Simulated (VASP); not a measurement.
ScF3, 4 atoms in the cell. The structure is cubic, space group Pm-3m (No. 221). The conventional cell has a = 4.012 Å, b = 4.012 Å, c = 4.012 Å, α = 90.00°, β = 90.00°, γ = 90.00°. Sc (site symmetry m-3m) has 6 F at 2.01 Å as nearest neighbours. Around F (site symmetry 4/mmm) lie 2 Sc at 2.01 Å. 

| Property | Result |
| --- | --- |
| Program | VASP 6.6.1 |
| Task | relaxation of cell and atoms |
| Functional | BLYP |
| Dispersion | D3(BJ) |
| Potentials or basis | VASP PAW PBE potentials, release 64 (Sc_sv, F) |
| Cutoff | 600 eV |
| k mesh | 7 × 7 × 7 |
| Occupations | fermi-dirac, width 0.05 eV |
| Spin | no spin polarisation |
| Further INCAR settings | ALGO = Normal; EDIFF = 1e-06; IBRION = 2; EDIFFG = -0.005; NSW = 60; ISIF = 3 |

Potentials or basis: VASP PAW PBE potentials, release 64 (Sc_sv, F).

Run with:

```sh
$ cat potpaw_PBE.64/Sc_sv/POTCAR potpaw_PBE.64/F/POTCAR > POTCAR
$ mpirun -np 1 vasp_std > vasp.out
```

Hardware: 1 thread of AMD EPYC 9R45 96-Core Processor (Zen 5), with other jobs on the host.

Q: Estimate the wall time of this run.

A: Wall time 68 s on 1 thread of AMD EPYC 9R45 96-Core Processor (Zen 5), on a shared host, peak memory 0.18 GiB. Counts: scf iterations 30, k points 20, ion steps 3.
